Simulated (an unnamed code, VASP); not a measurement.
Two plane-wave programs on CsAu

```
CELL_PARAMETERS angstrom
4.16417 0.00000 0.00000
0.00000 4.16417 0.00000
0.00000 0.00000 4.16417
ATOMIC_POSITIONS crystal
Cs 0.50000 0.50000 0.50000
Au 0.00000 0.00000 0.00000
```

Alike in both runs: functional PBEsol; k mesh 6 × 6 × 6; occupations gaussian, width 0.02 eV; no spin polarisation.

The unnamed code relaxed the structure, and its values are those at the end. VASP's run is a single point on that final structure, the one shown.

|  | VASP | unnamed code |
| --- | --- | --- |
| version | VASP 6.6.1 | unnamed code |
| potentials or method | VASP PAW PBE potentials, release 64 (Cs_sv, Au) | scalar-relativistic, plane waves, PAW |
| plane-wave cutoff (eV) | 520 | 420 |
| valence electrons in the cell | 20 | 28 |

The unnamed code gave:

| Item | Value |
| --- | --- |
| gap on the k mesh at the Fermi level (eV) | 0.79 |
| least direct gap on the mesh (eV) | 1.33 |
| pressure (GPa) | 0.0 |

What did VASP give for the same quantities?

gap on the k mesh at the Fermi level (eV): 0.76; least direct gap on the mesh (eV): 1.30; pressure (GPa): 0.0.

With one functional, cell and mesh, what is left measures potentials, basis and numerics. The two sets of potentials don't hold the same shells in valence.

Caveats: the PAW data sets were made with another functional, which shifts forces and pressure a little (VASP); spin-orbit coupling is left out, which moves the levels of the heavy elements. Expect the measured gap to be larger: semilocal functionals such as PBEsol lack the derivative discontinuity. A k mesh can miss the band edges.

Run times:

|  | unnamed code | VASP |
| --- | --- | --- |
| wall time | 5 s | not given |
| run on | 2 threads | 1 core |
| processor | Arm Neoverse V2 | Intel Xeon 6975P-C (Granite Rapids) |
| launch command | `dft run input.yaml --threads 2 --pin off --max-ram 4096MiB --backend cpu --events-out ev --progress --plain --runs-dir out` | `mpirun -np 1 vasp_std > vasp.out` |

Each time is that of a single run on a host shared with other jobs, which can slow it. The unnamed code's time covers its whole relaxation, of 5 steps. The unnamed code was a development build.
